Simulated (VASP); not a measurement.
# Shielding tensors and field gradients of BaO

Wanted: the shieldings and field gradients at the nuclei of BaO. The cell has space group P6_3/mmc, a computed entry that need not be the common form of this compound. The start is a computed cell from the Materials Project.

Method: LDA; plane waves and PAW (Ba_sv_GW, O), in the first sound run; inputs show where later runs differ, in VASP 6.6.1.

Report form: the programs' logs are mostly left out.

## (1) Starting point

The structure is hexagonal, space group P6_3/mmc (No. 194). Conventional cell: a = 3.819 Å, b = 3.819 Å, c = 6.654 Å, α = 90.00°, β = 90.00°, γ = 120.00°. Ba has 6 O at 2.76 Å nearest. O has 6 Ba at 2.76 Å nearest. Farther neighbours and most contacts between anions are not listed.

## (2) Ground state

The next steps need an insulator, so the gap is checked first.

Input file INCAR:

```
SYSTEM = BaO
PREC = Accurate
ENCUT = 520
EDIFF = 1E-07
NELM = 100
ISMEAR = 0
SIGMA = 0.01
LREAL = .FALSE.
ALGO = Normal
GGA = CA
NBANDS = 22
LORBIT = 11
LWAVE = .FALSE.
LCHARG = .FALSE.
KPAR = 4
```

Input file POSCAR:

```
BaO
1.0
    3.8186334614      0.0000000000      0.0000000000
   -1.9093167307      3.3070335853      0.0000000000
    0.0000000000      0.0000000000      6.6541991900
Ba O
2 2
Direct
    0.6666666667      0.3333333333      0.7500000000
    0.3333333333      0.6666666667      0.2500000000
    0.0000000000      0.0000000000      0.0000000000
    0.0000000000      0.0000000000      0.5000000000
```

Input file KPOINTS:

```
Automatic mesh
0
Gamma
6 6 3
0 0 0
```

The projector-augmented-wave data sets are Ba_sv_GW and O (PBE family, release 64).

Command:

```bash
$ mpirun -np 4 vasp_std
```

Elapsed: 4.6 s, on 4 MPI ranks of Intel Xeon 6975P-C (Granite Rapids), shared host; peak memory 0.68 GiB; 16 s of CPU time.

The gap is read on the k-mesh alone, so it is an upper bound where the band edges lie off the mesh. The PAW data sets were made with PBE, though LDA sets exist; this is a small mismatch.

A gap read on the k-mesh alone can miss the band edges.

This step gave:

| Property | Result |
| --- | --- |
| free energy (TOTEN) | -29.31 eV |
| Fermi energy | 4.137 eV |
| pressure | -6.098 GPa |
| gap on the k-mesh | 2.386 eV |
| least direct gap on the k-mesh | 2.425 eV |

The cell has a gap of 2.39 eV on this mesh and a pressure of -6.1 GPa, which holds the misfit of the given cell and coordinates with this functional, and any error of cutoff, mesh and data sets. Spin-orbit coupling is left out, which can shift or reorder these edges.

## (3) Shielding tensors

This step: chemical shifts by linear response (GIPAW), LDA; plane waves and PAW (Ba_sv_GW, O) (VASP 6.6.1).

LCHIMAG computes the induced currents by linear response. It needs tightly converged orbitals and a cutoff well above the default; LEFG adds the field gradients at no cost.

Input file INCAR:

```
SYSTEM = BaO
PREC = Accurate
ENCUT = 560
EDIFF = 1E-09
NELM = 100
ISMEAR = 0
SIGMA = 0.01
LREAL = .FALSE.
ALGO = Normal
GGA = CA
NBANDS = 22
LWAVE = .FALSE.
LCHARG = .FALSE.
KPAR = 4
LCHIMAG = .TRUE.
LEFG = .TRUE.
DQ = 0.001
ICHIBARE = 1
LNMR_SYM_RED = .TRUE.
```

POSCAR is that of step 2.

Input file KPOINTS:

```
Automatic mesh
0
Gamma
9 9 5
0 0 0
```

Potentials, in the order of the species: Ba_sv_GW and O (LDA family, release 64).

Command:

```bash
$ mpirun -np 4 vasp_std
```

Run time: 10 min. Hardware: 4 MPI ranks; peak memory 3.8 GiB.

Spin-orbit coupling is left out, which changes shieldings on and beside heavy atoms by much.

Numbers from this step:

- free energy (TOTEN): -32.23 eV
- Fermi energy: 4.163 eV
- pressure: -6.118 GPa
- gap on the k-mesh: 2.427 eV
- least direct gap on the k-mesh: 2.479 eV

Valence and core; the G = 0 term is that of a spherical sample. NMR shielding, by row:

```
atom  isotropic shielding (ppm)  span (ppm)     skew  isotropic shielding without the G = 0 term (ppm)
 Ba1                       4172       504.9       -1                                              4163
 Ba2                       4172       504.9       -1                                              4163
  O3                     -430.6       27.36  -0.9993                                            -439.6
  O4                     -430.6       27.36  -0.9993                                            -439.6
```

Ordered as |Vzz| ≥ |Vxx| ≥ |Vyy|, the program's way. Electric field gradients, by row:

```
atom  Vxx (V/Å²)  Vyy (V/Å²)  Vzz (V/Å²)  asymmetry
 Ba1       57.93       57.93      -115.9          0
 Ba2       57.93       57.93      -115.9          0
  O3       0.153       0.147        -0.3      0.022
  O4       0.153       0.147        -0.3      0.022
```

## (4) What came out

```yaml
ba_isotropic_shielding: 4172.2 ppm
o_isotropic_shielding: -430.6 ppm
```

At LDA the isotropic shieldings are Ba 4172.2 ppm; O -430.6 ppm. The widest tensor is that of Ba1, with a span (largest less smallest principal value) of 505 ppm. The largest field gradient is Vzz = -116 V/Å² at Ba1. Shifts were not obtained, since a shift is the shielding of a reference compound, computed alike, less these values. The G = 0 term is the part set by the sample's shape, taken here for a sphere. Spin-orbit effects on the shifts of and near heavy atoms are left out. No finer mesh was run, so convergence in it isn't shown. VASP's guide advises NLSPLINE for shieldings, which this input doesn't set; the effect wasn't tested. The cell has space group P6_3/mmc, a computed entry that need not be the common form of this compound. The given cell is kept, although it stands at -6.1 GPa at LDA and ENCUT = 560 eV, which holds the mismatch of the given cell with this functional, any error of the entry itself and any basis-set error.

[Lines on the potential files, build, host, timing and source positions are cut from VASP's logs without a mark.]

[Logs are printed without paths, hosts, clocks, repeated set-up lines and the standing remarks that a program may print on its own settings, such as how far it seeks lower states.]

[Hosts, paths, dates, database ids (printed as entryN), source tags and the programs' standing remarks are cut or masked in the printed files.]
